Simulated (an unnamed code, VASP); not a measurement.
# Cross-check of AlN between VASP and the unnamed code

Wanted: the spread between two codes on one cell, functional and k mesh. The cell is taken from a series of VASP runs on this material, whose earlier steps may have relaxed, scaled or displaced it; both programs get it as it stands.

Program: the unnamed code. Level of theory: plane waves, with VASP 6.6.1 beside it; relaxation of cell and atoms at r2SCAN with rVV10. Results are calculated unless marked as measured.

**1. The starting structure**

It takes space group P6_3mc (No. 186, hexagonal). Conventional cell: a = 3.102 Å, b = 3.102 Å, c = 4.969 Å, α = 90.00°, β = 90.00°, γ = 120.00°. Al has 4 N at 1.89 to 1.90 Å nearest. N has 4 Al at 1.89 to 1.90 Å nearest. Farther neighbours and most contacts between anions are not listed.

As a file:

```xyz
4
Lattice="3.1024 0.0000 0.0000 -1.5512 2.6868 0.0000 0.0000 0.0000 4.9694" Properties=species:S:1:pos:R:3 pbc="T T T"
Al    1.5512    0.8956    2.4929
Al    0.0000    1.7912    0.0082
N     1.5512    0.8956    4.3898
N     0.0000    1.7912    1.9051
```

**2. VASP: relaxation of cell and atoms, r2SCAN with rVV10**

The relaxed volume is the usual yardstick between codes: its relative difference is about their pressure difference at one cell divided by the bulk modulus.

Lines of VASP's logs that name or quote its potential files are left out.

INCAR reads:

```
SYSTEM = AlN
PREC = Accurate
ENCUT = 520
EDIFF = 1E-06
NELM = 100
ISMEAR = 0
SIGMA = 0.03
LREAL = .FALSE.
ALGO = Normal
METAGGA = R2SCAN
LUSE_VDW = .TRUE.
IVDW_NL = 2
BPARAM = 11.95
CPARAM = 0.0093
LASPH = .TRUE.
NBANDS = 14
LORBIT = 11
LWAVE = .FALSE.
LCHARG = .FALSE.
KPAR = 8
IBRION = 2
NSW = 50
ISIF = 3
EDIFFG = -0.006
```

POSCAR reads:

```
AlN
1.0
    3.1024489710      0.0000000000      0.0000000000
   -1.5512244855      2.6867996229      0.0000000000
    0.0000000000      0.0000000000      4.9694472396
Al N
2 2
Direct
    0.6666666667      0.3333333333      0.5016405342
    0.3333333333      0.6666666667      0.0016405342
    0.6666666667      0.3333333333      0.8833594658
    0.3333333333      0.6666666667      0.3833594658
```

KPOINTS reads:

```
Automatic mesh
0
Gamma
9 9 4
0 0 0
```

The projector-augmented-wave data sets are Al and N (PBE family, release 64).

Started as:

```console
mpirun -np 8 vasp_std
```

Numbers of over 12 decimals in the logs are rounded to 6 here.

What it wrote:

```text
[banner, memory and clock lines left out]
running    8 mpi-ranks, on    1 nodes
 distrk:  each k-point on    1 cores,    8 groups
 distr:  one band on    1 cores,    1 groups

 POSCAR found type information on POSCAR AlN
 POSCAR found :  2 types and       4 ions
|                                                                             |
|           W    W    AA    RRRRR   N    N  II  N    N   GGGG   !!!           |
|           W    W   A  A   R    R  NN   N  II  NN   N  G    G  !!!           |
|           W    W  A    A  R    R  N N  N  II  N N  N  G       !!!           |
|           W WW W  AAAAAA  RRRRR   N  N N  II  N  N N  G  GGG   !            |
|           WW  WW  A    A  R   R   N   NN  II  N   NN  G    G                |
|           W    W  A    A  R    R  N    N  II  N    N   GGGG   !!!           |
|                                                                             |
|     For optimal performance we recommend to set                             |
|       NCORE = 2 up to number-of-cores-per-socket                            |
|     NCORE specifies how many cores store one orbital (NPAR=cpu/NCORE).      |
|     This setting can greatly improve the performance of VASP for DFT.       |
|     The default, NCORE=1 might be grossly inefficient on modern             |
|     multi-core architectures or massively parallel machines. Do your        |
|     Unfortunately you need to use the default for GW and RPA                |
|     calculations (for HF NCORE is supported but not extensively tested      |
|     yet).                                                                   |
|                                                                             |

|                                                                             |
|               ----> ADVICE to this user running VASP <----                  |
|                                                                             |
|     You have switched on vdW-DFT.                                           |
|     This routine was written and supplied by Jiri Klimes. We recommend      |
|     that you carefully read and cite the following publications:            |
|       J. Klimes, D.R. Bowler, A. Michelides                                 |
|          J. Phys.: Cond Matt. 22 022201 (2010)                              |
|       J. Klimes, D.R. Bowler, A. Michelides                                 |
|          Phys. Rev. B. 83, 195131 (2011)                                    |
|     and references therein.                                                 |
|                                                                             |

|                                                                             |
|               ----> ADVICE to this user running VASP <----                  |
|                                                                             |
|     You enforced a specific xc type in the INCAR file but a different       |
|     [... a line on the potential file left out ...]
|     I HOPE YOU KNOW WHAT YOU ARE DOING!                                     |
|                                                                             |

 LDA part: xc-table for (None), standard interpolation
 POSCAR, INCAR and KPOINTS ok, starting setup
 FFT: planning ... GRIDC
 FFT: planning ... GRID_SOFT
 FFT: planning ... GRID
 WAVECAR not read
 entering main loop
       N       E                     dE             d eps       ncg     rms          rms(c)
Total rVV10 correction in eV:      0.2900913    20.3831987
Total rVV10 correction in eV:      0.2900913    20.3831987
Total rVV10 correction in eV:      0.2900913    20.3831987
Total rVV10 correction in eV:      0.2900913    20.3831987
Total rVV10 correction in eV:      0.2900913    20.3831987
Total rVV10 correction in eV:      0.2900913    20.3831987
Total rVV10 correction in eV:      0.2900913    20.3831987
Total rVV10 correction in eV:      0.2900913    20.3831987
DAV:   1     0.371679612263E+02    0.37168E+02   -0.77166E+03  1008   0.106E+03
DAV:   2    -0.427668297304E+02   -0.79935E+02   -0.73920E+02  1448   0.212E+02
DAV:   3    -0.466856274201E+02   -0.39188E+01   -0.39014E+01  1332   0.487E+01
DAV:   4    -0.467141911887E+02   -0.28564E-01   -0.28558E-01  1170   0.483E+00
DAV:   5    -0.467145791228E+02   -0.38793E-03   -0.38791E-03  1326   0.567E-01    0.125E+01
Total rVV10 correction in eV:      0.3367530    20.3831982
Total rVV10 correction in eV:      0.3367530    20.3831982
[...]
Total rVV10 correction in eV:      0.3721279    20.3831983
Total rVV10 correction in eV:      0.3721279    20.3831983
Total rVV10 correction in eV:      0.3721279    20.3831983
Total rVV10 correction in eV:      0.3721279    20.3831983
   1 F= -.38083236E+02 E0= -.38083236E+02  d E =-.380832E+02
 curvature:   0.00 expect dE= 0.000E+00 dE for cont linesearch  0.000E+00
 trial: gam= 0.00000 g(F)=  0.150E-09 g(S)=  0.825E-04 ort = 0.000E+00 (trialstep = 0.100E+01)
 search vector abs. value=  0.825E-04
 bond charge predicted
       N       E                     dE             d eps       ncg     rms          rms(c)
Total rVV10 correction in eV:      0.3720472    20.3831983
Total rVV10 correction in eV:      0.3720472    20.3831983
Total rVV10 correction in eV:      0.3720472    20.3831983
Total rVV10 correction in eV:      0.3720472    20.3831983
[...]
DAV:   5    -0.380831775844E+02    0.23001E-05   -0.97151E-08   624   0.368E-03    0.682E-04
Total rVV10 correction in eV:      0.3718212    20.3831983
Total rVV10 correction in eV:      0.3718212    20.3831983
Total rVV10 correction in eV:      0.3718212    20.3831983
Total rVV10 correction in eV:      0.3718212    20.3831983
Total rVV10 correction in eV:      0.3718212    20.3831983
Total rVV10 correction in eV:      0.3718212    20.3831983
Total rVV10 correction in eV:      0.3718212    20.3831983
Total rVV10 correction in eV:      0.3718212    20.3831983
DAV:   6    -0.380831773881E+02    0.19630E-06   -0.26419E-08   576   0.139E-03
Total rVV10 correction in eV:      0.3718234    20.3831983
Total rVV10 correction in eV:      0.3718234    20.3831983
Total rVV10 correction in eV:      0.3718234    20.3831983
Total rVV10 correction in eV:      0.3718234    20.3831983
Total rVV10 correction in eV:      0.3718234    20.3831983
Total rVV10 correction in eV:      0.3718234    20.3831983
Total rVV10 correction in eV:      0.3718234    20.3831983
Total rVV10 correction in eV:      0.3718234    20.3831983
Total rVV10 correction in eV:      0.3718217    20.3831983
Total rVV10 correction in eV:      0.3718217    20.3831983
Total rVV10 correction in eV:      0.3718217    20.3831983
Total rVV10 correction in eV:      0.3718217    20.3831983
Total rVV10 correction in eV:      0.3718217    20.3831983
Total rVV10 correction in eV:      0.3718217    20.3831983
Total rVV10 correction in eV:      0.3718217    20.3831983
Total rVV10 correction in eV:      0.3718217    20.3831983
   2 F= -.38083177E+02 E0= -.38083177E+02  d E =0.584913E-04
 trial-energy change:    0.000058  1 .order    0.000017   -0.000083    0.000117
 step:   0.2091(harm=  0.4125)  dis= 0.00000  next Energy=   -38.083244 (dE=-0.825E-05)
 bond charge predicted
       N       E                     dE             d eps       ncg     rms          rms(c)
Total rVV10 correction in eV:      0.3718855    20.3831983
Total rVV10 correction in eV:      0.3718855    20.3831983
Total rVV10 correction in eV:      0.3718855    20.3831983
Total rVV10 correction in eV:      0.3718855    20.3831983
Total rVV10 correction in eV:      0.3718855    20.3831983
Total rVV10 correction in eV:      0.3718855    20.3831983
Total rVV10 correction in eV:      0.3718855    20.3831983
Total rVV10 correction in eV:      0.3718855    20.3831983
DAV:   1    -0.380832921666E+02   -0.11458E-03   -0.15927E-03  1152   0.349E-01    0.586E-02
Total rVV10 correction in eV:      0.3720659    20.3831983
Total rVV10 correction in eV:      0.3720659    20.3831983
Total rVV10 correction in eV:      0.3720659    20.3831983
Total rVV10 correction in eV:      0.3720659    20.3831983
Total rVV10 correction in eV:      0.3720659    20.3831983
Total rVV10 correction in eV:      0.3720659    20.3831983
Total rVV10 correction in eV:      0.3720659    20.3831983
Total rVV10 correction in eV:      0.3720659    20.3831983
DAV:   2    -0.380832195041E+02    0.72662E-04   -0.19268E-04  1254   0.111E-01    0.176E-02
Total rVV10 correction in eV:      0.3720738    20.3831983
Total rVV10 correction in eV:      0.3720738    20.3831983
Total rVV10 correction in eV:      0.3720738    20.3831983
Total rVV10 correction in eV:      0.3720738    20.3831983
Total rVV10 correction in eV:      0.3720738    20.3831983
Total rVV10 correction in eV:      0.3720738    20.3831983
Total rVV10 correction in eV:      0.3720738    20.3831983
Total rVV10 correction in eV:      0.3720738    20.3831983
DAV:   3    -0.380832267517E+02   -0.72476E-05   -0.16559E-05  1158   0.317E-02    0.674E-03
Total rVV10 correction in eV:      0.3720593    20.3831983
Total rVV10 correction in eV:      0.3720593    20.3831983
Total rVV10 correction in eV:      0.3720593    20.3831983
Total rVV10 correction in eV:      0.3720593    20.3831983
Total rVV10 correction in eV:      0.3720593    20.3831983
Total rVV10 correction in eV:      0.3720593    20.3831983
Total rVV10 correction in eV:      0.3720593    20.3831983
Total rVV10 correction in eV:      0.3720593    20.3831983
DAV:   4    -0.380832301912E+02   -0.34395E-05   -0.53109E-07   720   0.687E-03    0.248E-03
Total rVV10 correction in eV:      0.3720589    20.3831983
Total rVV10 correction in eV:      0.3720589    20.3831983
Total rVV10 correction in eV:      0.3720589    20.3831983
Total rVV10 correction in eV:      0.3720589    20.3831983
Total rVV10 correction in eV:      0.3720589    20.3831983
Total rVV10 correction in eV:      0.3720589    20.3831983
Total rVV10 correction in eV:      0.3720589    20.3831983
Total rVV10 correction in eV:      0.3720589    20.3831983
DAV:   5    -0.380832318330E+02   -0.16417E-05   -0.62093E-08   588   0.300E-03    0.540E-04
Total rVV10 correction in eV:      0.3720606    20.3831983
Total rVV10 correction in eV:      0.3720606    20.3831983
Total rVV10 correction in eV:      0.3720606    20.3831983
Total rVV10 correction in eV:      0.3720606    20.3831983
Total rVV10 correction in eV:      0.3720606    20.3831983
Total rVV10 correction in eV:      0.3720606    20.3831983
Total rVV10 correction in eV:      0.3720606    20.3831983
Total rVV10 correction in eV:      0.3720606    20.3831983
DAV:   6    -0.380832319897E+02   -0.15677E-06   -0.17616E-08   558   0.113E-03
Total rVV10 correction in eV:      0.3720588    20.3831983
Total rVV10 correction in eV:      0.3720588    20.3831983
Total rVV10 correction in eV:      0.3720588    20.3831983
Total rVV10 correction in eV:      0.3720588    20.3831983
Total rVV10 correction in eV:      0.3720588    20.3831983
Total rVV10 correction in eV:      0.3720588    20.3831983
Total rVV10 correction in eV:      0.3720588    20.3831983
Total rVV10 correction in eV:      0.3720588    20.3831983
Total rVV10 correction in eV:      0.3720601    20.3831983
Total rVV10 correction in eV:      0.3720601    20.3831983
Total rVV10 correction in eV:      0.3720601    20.3831983
Total rVV10 correction in eV:      0.3720601    20.3831983
Total rVV10 correction in eV:      0.3720601    20.3831983
Total rVV10 correction in eV:      0.3720601    20.3831983
Total rVV10 correction in eV:      0.3720601    20.3831983
Total rVV10 correction in eV:      0.3720601    20.3831983
   3 F= -.38083232E+02 E0= -.38083232E+02  d E =0.388966E-05
 curvature:  -0.18 expect dE=-0.702E-06 dE for cont linesearch -0.631E-06
 trial: gam=-0.15844 g(F)=  0.425E-07 g(S)=  0.383E-05 ort = 0.169E-04 (trialstep = 0.842E+00)
 search vector abs. value=  0.571E-06
 reached required accuracy - stopping structural energy minimisation
```

Hardware: 8 MPI ranks of Intel Xeon 6975P-C (Granite Rapids), shared host.

Parts of OUTCAR (step 2):

```text
ion  position               nearest neighbor table
   1  0.667  0.333  0.502-   4 1.89   4 1.89   4 1.89   3 1.90   2 3.06   2 3.06   2 3.06   2 3.06
                             2 3.06   2 3.06
   2  0.333  0.667  0.002-   3 1.89   3 1.89   3 1.89   4 1.90   1 3.06   1 3.06   1 3.06   1 3.06
                             1 3.06   1 3.06
   3  0.667  0.333  0.883-   2 1.89   2 1.89   2 1.89   1 1.90
   4  0.333  0.667  0.383-   1 1.89   1 1.89   1 1.89   2 1.90

  LATTYP: Found a hexagonal cell.
 ALAT       =     3.1024489710
 C/A-ratio  =     1.6017821038

 Subroutine GETGRP returns: Found 12 space group operations
 (whereof  6 operations were pure point group operations)

The static configuration has the point symmetry C_3v.
 The point group associated with its full space group is C_6v.

 Found     36 irreducible k-points:

   k-points           NKPTS =     36   k-points in BZ     NKDIM =     36   number of bands    NBANDS=     14

   dimension x,y,z NGX =    24 NGY =   24 NGZ =   40
   dimension x,y,z NGXF=    48 NGYF=   48 NGZF=   80

   ENCUT  =  520.0 eV  38.22 Ry    6.18 a.u.   5.77  5.77  9.24*2*pi/ulx,y,z

   NELECT =      16.0000    total number of electrons

 k-points in reciprocal lattice and weights: Automatic mesh
   0.00000000  0.00000000  0.00000000       0.003
   0.11111111  0.00000000  0.00000000       0.019
   0.22222222  0.00000000  0.00000000       0.019
   0.33333333 -0.00000000  0.00000000       0.019
   0.44444444  0.00000000  0.00000000       0.019
   0.11111111  0.11111111  0.00000000       0.019
   0.22222222  0.11111111  0.00000000       0.037
   0.33333333  0.11111111  0.00000000       0.037
   0.44444444  0.11111111  0.00000000       0.019
[...]
0.33333333  0.22222222  0.50000000       0.037
   0.33333333  0.33333333  0.50000000       0.006

 average (electrostatic) potential at core
       1 -74.4190       2 -74.4190       3 -62.6968       4 -62.6968

 E-fermi :   6.1321

 k-point     1 :       0.0000    0.0000    0.0000
  band No.  band energies     occupation
    ...
      4       5.0678      2.00000
      5       5.0678      2.00000
      6       5.7316      2.00000
      7       5.7316      2.00000
      8       5.9613      2.00000
      9      10.8814      0.00000
     10      13.5061      0.00000
     11      17.5815      0.00000
     12      18.0062      0.00000
     13      18.0062      0.00000
    ...

 k-point     2 :       0.1111    0.0000    0.0000
  band No.  band energies     occupation
    ...
      4       4.3625      2.00000
      5       4.8650      2.00000
      6       5.0607      2.00000
      7       5.7049      2.00000
      8       5.8892      2.00000
      9      11.5688      0.00000
     10      14.1264      0.00000
     11      16.8165      0.00000
     12      17.0666      0.00000
     13      18.4874      0.00000
    ...

 k-point     3 :       0.2222    0.0000    0.0000
  band No.  band energies     occupation
    ...
      4       2.8408      2.00000
      5       3.7834      2.00000
      6       4.4481      2.00000
      7       5.5745      2.00000
      8       5.6234      2.00000
      9      12.7116      0.00000
     10      14.5836      0.00000
     11      15.1214      0.00000
     12      16.7677      0.00000
     13      18.6618      0.00000
    ...

  Total       -0.0124665     -0.0124665     -0.0025200      0.0000000      0.0000000      0.0000000
  in kB       -0.4823499     -0.4823499     -0.0975036      0.0000000      0.0000000      0.0000000
  external PRESSURE =      -0.3540678 kB  Pullay stress =       0.0000000 kB

  energy-cutoff  :      520.00
  volume of cell :       41.41
      direct lattice vectors                 reciprocal lattice vectors
     3.102036461  0.000000000 -0.000000000     0.322368874  0.186119756  0.000000000
    -1.551018231  2.686442379 -0.000000000     0.000000000  0.372239512  0.000000000
    -0.000000000  0.000000000  4.968998562     0.000000000  0.000000000  0.201247794

 POSITION                                       TOTAL-FORCE (eV/Angst)
 -----------------------------------------------------------------------------------
      1.55102      0.89548      2.49265        -0.000000      0.000000      0.000469
     -0.00000      1.79096      0.00815        -0.000000     -0.000000      0.000469
      1.55102      0.89548      4.38941         0.000000      0.000000     -0.000469
     -0.00000      1.79096      1.90491         0.000000     -0.000000     -0.000469
 -----------------------------------------------------------------------------------
    total drift:                               -0.000000      0.000000      0.000916

  FREE ENERGIE OF THE ION-ELECTRON SYSTEM (eV)
  ---------------------------------------------------
  free  energy   TOTEN  =       -38.0832319897 eV

  energy  without entropy=      -38.0832319897  energy(sigma->0) =      -38.08323199

 reached required accuracy - stopping structural energy minimisation

 total charge
# of ion       s       p       d       tot
------------------------------------------
    1        0.369   0.453   0.000   0.821
    2        0.369   0.453   0.000   0.821
    3        1.230   2.674   0.000   3.904
    4        1.230   2.674   0.000   3.904
--------------------------------------------------
tot          3.198   6.253   0.000   9.451

[... 3 further parts left out ...]
```

CONTCAR:

```
AlN
   1.00000000000000
     3.1020364612386602    0.0000000000000000   -0.0000000000000000
    -1.5510182306193301    2.6864423789673437   -0.0000000000000000
    -0.0000000000000000    0.0000000000000000    4.9689985622198796
  Al              N
     2     2
Direct
     0.6666666667000030    0.3333333332999970    0.5016404777735731
     0.3333333332999970    0.6666666667000030    0.0016404777735732
     0.6666666667000030    0.3333333332999970    0.8833595222264249
     0.3333333332999970    0.6666666667000030    0.3833595222264248
```

The gap is read on the k-mesh alone, so it is an upper bound where the band edges lie off the mesh. The PAW data sets were made with PBE, which is usual practice but a small mismatch for other functionals. The run keeps the 12 symmetry operations of its start, so it cannot find a distortion of lower symmetry.

(Continued in part 2 of 2.)

[Lines on the potential files, build, host, timing and source positions are cut from VASP's logs without a mark.]

[Logs are printed without paths, hosts, clocks, repeated set-up lines and the standing remarks that a program may print on its own settings, such as how far it seeks lower states.]

[Hosts, paths, dates, database ids (printed as entryN), source tags and the programs' standing remarks are cut or masked in the printed files.]
